r2SCAN reproduces the in-plane Raman mode of PtSe$_2$, but in a crystal whose layers have drifted much too far apart, so the agreement cannot be credited to the functional.

The choice looked sound beforehand. In both Raman modes the two selenium planes of a layer move against each other, in-plane for $E_g$ and out-of-plane for $A_{1g}$, so the frequencies should depend chiefly on the Pt–Se bonds, for which r2SCAN usually gives good lengths and force constants. LDA tends to overbind, and plain GGAs make bonds too long and soft. A hybrid would cost far more and suits a semimetal poorly. r2SCAN lacks much of the dispersion attraction, which the plan accepts on the assumption that these modes hardly feel the neighbouring layers. It should cost several times as much as LDA, still little for three atoms. LDA serves as the cheap check.

The measurements come from "High-performance hybrid electronic devices from layered PtSe2 films grown at low temperature" (2016, arXiv:1606.08673). The films were polycrystalline, grown from 1 to 5 nm of platinum, and one position per mode stands for the whole series.

| quantity, as the paper describes it | measured | unit | conditions | method | source |
| --- | --- | --- | --- | --- | --- |
| Raman mode: Eg (in-plane) | ≈176 | cm⁻¹ | – | Raman spectroscopy, 532 nm | this paper |
| Raman mode: A1g (out-of-plane) | 210 | cm⁻¹ | – | Raman spectroscopy, 532 nm | this paper |

The calculations, made with VASP 6.6.1, treat perfect bulk 1T crystals. In the r2SCAN input, `METAGGA = R2SCAN` stands without a dispersion term, and `IBRION = 6` requests finite displacements. In the output, the degenerate lines 5 and 6 are $E_g$ and line 4 is $A_{1g}$; the last three, acoustic, lie near zero as they should.

Input:

```
=== INCAR.step1 ===
SYSTEM = PtSe2
PREC = Accurate ; ENCUT = 600
EDIFF = 1E-8 ; ISMEAR = 0
SIGMA = 0.03 ; LREAL = .False.
LASPH = .True. ; NELM = 80
ALGO = Normal ; ISIF = 3
LWAVE = .False. ; LCHARG = .False.
METAGGA = R2SCAN ; LMIXTAU = .True.
KPAR = 2 ; IBRION = 2
NSW = 40 ; EDIFFG = -0.002
=== INCAR.step2 ===
SYSTEM = PtSe2
PREC = Accurate ; ENCUT = 600
EDIFF = 1E-8 ; ISMEAR = 0
SIGMA = 0.03 ; LREAL = .False.
LASPH = .True. ; NELM = 80
ALGO = Normal ; ISIF = 2
LWAVE = .False. ; LCHARG = .False.
METAGGA = R2SCAN ; LMIXTAU = .True.
KPAR = 2 ; IBRION = 6
NFREE = 2 ; POTIM = 0.015
NSW = 1
=== KPOINTS ===
regular mesh
0
Gamma
  9 9 5
  0 0 0
=== POSCAR at the start ===
PtSe2
1.0
    3.7188221290      0.0000000000      0.0000000000
   -1.8594110645      3.2205944359     -0.0000000000
    0.0000000000      0.0000000000      5.8111597518
  Pt              Se
     1     2
Direct
     0.0000000000000000    0.0000000000000000    0.0000000000000000
     0.3333333332999970    0.6666666667000030    0.2256189172748379
     0.6666666667000030    0.3333333332999970    0.7743810827251624
=== PAW datasets ===
Pt Se (PBE set)
[the cell comes from an earlier relaxation]
```

Command:

```
cp INCAR.step1 INCAR
mpirun -np 2 vasp_std > vasp.out
cp CONTCAR POSCAR
cp INCAR.step2 INCAR
mpirun -np 2 vasp_std > vasp.out
```

Printed output ([...] marks what is left out):

```
--- OSZICAR ---
[last line of the first step]
   1 F= -.81498561E+02 E0= -.81498561E+02  d E =-.814986E+02
--- OUTCAR ---
 Subroutine INISYM returns: Found 12 space group operations
 Found     50 irreducible k-points:
[...]
   1 f  =    6.893393 THz    43.312464 2PiTHz  229.938833 cm-1    28.508769 meV
   2 f  =    6.520617 THz    40.970248 2PiTHz  217.504387 cm-1    26.967095 meV
   3 f  =    6.520617 THz    40.970248 2PiTHz  217.504387 cm-1    26.967095 meV
   4 f  =    6.177053 THz    38.811570 2PiTHz  206.044316 cm-1    25.546228 meV
   5 f  =    5.309642 THz    33.361466 2PiTHz  177.110600 cm-1    21.958906 meV
   6 f  =    5.309642 THz    33.361466 2PiTHz  177.110600 cm-1    21.958906 meV
   7 f/i=    0.000115 THz     0.000721 2PiTHz    0.003830 cm-1     0.000475 meV
   8 f/i=    0.000859 THz     0.005398 2PiTHz    0.028659 cm-1     0.003553 meV
   9 f/i=    0.000859 THz     0.005398 2PiTHz    0.028659 cm-1     0.003553 meV
```

It took 29 min of wall time (58 min of CPU time) on 2 MPI ranks of Intel Xeon Platinum 8259CL at 2.50GHz (Skylake/Cascade Lake), shared host; peak memory 0.56 GiB.

The LDA run changes the functional, the datasets and the relaxed cell; its modes are read from the same lines.

The input, as changes against the previous one (- removed, + added):

```diff
+INCAR.step1: GGA = CA
-INCAR.step1: LMIXTAU = T
-INCAR.step1: METAGGA = R2SCAN
+INCAR.step2: GGA = CA
-INCAR.step2: LMIXTAU = T
-INCAR.step2: METAGGA = R2SCAN
-POSCAR: 3.71882 0.00000 0.00000
-POSCAR: -1.85941 3.22059 -0.00000
-POSCAR: 0.00000 0.00000 5.81116
+POSCAR: 3.74399 0.00000 -0.00000
+POSCAR: -1.87200 3.24239 0.00000
+POSCAR: 0.00000 0.00000 4.75663
-POSCAR: 0.00000 0.00000 0.00000
-POSCAR: 0.33333 0.66667 0.22562
-POSCAR: 0.66667 0.33333 0.77438
-PAW: Pt Se (PBE set)
+POSCAR: 0.00000 0.00000 1.00000
+POSCAR: 0.33333 0.66667 0.26584
+POSCAR: 0.66667 0.33333 0.73416
+PAW: Pt Se (LDA set)
```

Launched with:

```
cp INCAR.step1 INCAR
mpirun -np 2 vasp_std > vasp.out
cp CONTCAR POSCAR
cp INCAR.step2 INCAR
mpirun -np 2 vasp_std > vasp.out
```

Output ([...] marks what is left out):

```
--- OSZICAR ---
[last line of the first step]
   2 F= -.17091183E+02 E0= -.17090799E+02  d E =-.856453E-06
--- OUTCAR ---
 Subroutine INISYM returns: Found 12 space group operations
 Found     50 irreducible k-points:
   k-points           NKPTS =     50   k-points in BZ     NKDIM =     50   number of bands    NBANDS=     15
[...]
   1 f  =    6.560783 THz    41.222613 2PiTHz  218.844154 cm-1    27.133205 meV
   2 f  =    6.521252 THz    40.974236 2PiTHz  217.525561 cm-1    26.969720 meV
   3 f  =    6.521252 THz    40.974236 2PiTHz  217.525561 cm-1    26.969720 meV
   4 f  =    6.320620 THz    39.713624 2PiTHz  210.833176 cm-1    26.139971 meV
   5 f  =    4.614800 THz    28.995645 2PiTHz  153.933165 cm-1    19.085271 meV
   6 f  =    4.614800 THz    28.995645 2PiTHz  153.933165 cm-1    19.085271 meV
   7 f/i=    0.000010 THz     0.000064 2PiTHz    0.000340 cm-1     0.000042 meV
   8 f/i=    0.000027 THz     0.000172 2PiTHz    0.000913 cm-1     0.000113 meV
   9 f/i=    0.000027 THz     0.000172 2PiTHz    0.000913 cm-1     0.000113 meV
```

It took 2.8 min of wall time (5.4 min of CPU time) on 2 MPI ranks of Intel Xeon Platinum 8488C (Sapphire Rapids), shared host; peak memory 0.44 GiB.

Side by side, the two levels disagree strongly on one mode only.

| quantity | unit | measured | r2SCAN: value, miss | LDA: value, miss |
| --- | --- | --- | --- | --- |
| Eg Raman mode (in-plane) | cm⁻¹ | ≈176 | 177.1, +1.1 | 153.9, −22.1 |
| A1g Raman mode (out-of-plane) | cm⁻¹ | 210 | 206.0, −4.0 (−1.9 %) | 210.8, +0.8 (+0.4 %) |
| CPU time of the runs behind the values | min |  | 58 (Xeon 8259CL) | 5.4 (Xeon 8488C) |

The r2SCAN cell has $c$ = 5.811 Å, against 5.062 Å in the deposited start cell, itself good to about 1 % at best; $a$ agrees, at 3.719 against 3.724 Å. The remaining pressure is negligible, but along $c$ that says little: the first relaxation stopped at 5.784 Å under an equally small pressure, a restart carried it to 5.811 Å, and a third, tighter pass left it there. The exact value is soft, the large overshoot is not. The cell is not metallic on its mesh, whereas the paper, citing earlier work, describes the bulk as a semimetal and the single layer as having a gap. The calculation thus resembles separated layers. The films probably do not: platinum swells roughly fourfold on selenisation, so even the thinnest should hold about eight layers.

LDA errs the other way, with $c$ 6 % short. Its $E_g$ miss of 13 % is far beyond what LDA usually shows for an optical mode, which makes the run itself suspect: the cell is metallic, but mesh and smearing were chosen for a semiconductor. The two dispersion-corrected levels share that flaw.

| quantity | unit | measured | PBE+D3(BJ): value, miss | rev-vdW-DF2: value, miss |
| --- | --- | --- | --- | --- |
| Eg Raman mode (in-plane) | cm⁻¹ | ≈176 | 155.5, −20.5 | 157.9, −18.1 |
| A1g Raman mode (out-of-plane) | cm⁻¹ | 210 | 206.9, −3.1 (−1.5 %) | 199.8, −10.2 (−4.9 %) |
| CPU time of the runs behind the values | min |  | 13 (EPYC 7R13) | 25 (Xeon 6975P) |

$E_g$ rises in step with the gap between layers: 2.228 Å in LDA, 2.251 Å in PBE+D3(BJ), 2.378 Å in rev-vdW-DF2 and 3.189 Å in r2SCAN. This suggests that the mode does feel the neighbouring layers, against the assumption behind the plan, and its direction, though not necessarily its size, fits the slight upward shift that the paper reports for thinner films. The trend is not clean, since the three low values all come from metallic cells on the coarse mesh.

Compression cannot be the whole cause, however. In rev-vdW-DF2, $c$ is only 2 % short, yet $E_g$ is still 18.1 cm⁻¹ low. Its $a$ axis, 1.5 % long, should account for a few cm⁻¹. The coarse mesh, the missing spin-orbit coupling and an exaggerated overlap of the bands are conjectures for the rest. Temperature does not help, since anharmonicity would typically lower the computed modes by another 1 to 3 %.

For $A_{1g}$, LDA, PBE+D3(BJ) and r2SCAN lie within 5 cm⁻¹ of one another. A thermal correction would lower all three alike and leave LDA nearest, but the paper gives no error for the measured position and each run has a fault of its own, so the order carries little weight. Only rev-vdW-DF2 stands apart, and its long $a$ axis and Pt–Se bonds, the longest of the four, act in the right direction.

The choice of r2SCAN has therefore not been shown to pay. It is nearest on $E_g$, in the wrong cell; on $A_{1g}$ both LDA and PBE+D3(BJ) come at least as close for less CPU time, LDA for about a tenth, though the runs were made on different processors and shared machines. Phonons with plain PBE, which also lacks dispersion, would have given a useful comparison but did not finish in time. r2SCAN with a dispersion correction and LDA, both on a denser mesh, would help to separate the effect of the cell from that of the sampling; with its layers closer together, the r2SCAN crystal may turn metallic too.

The r2SCAN output also holds a polar $A_{2u}$ mode at 229.9 cm⁻¹, close to a measured peak near 230 cm⁻¹ that the paper attributes to an LO mode. The other levels put it between 213.6 and 218.8 cm⁻¹. It is a transverse, infrared mode, and no level has a linear-response run to supply LO frequencies, so the coincidence does not test the assignment.
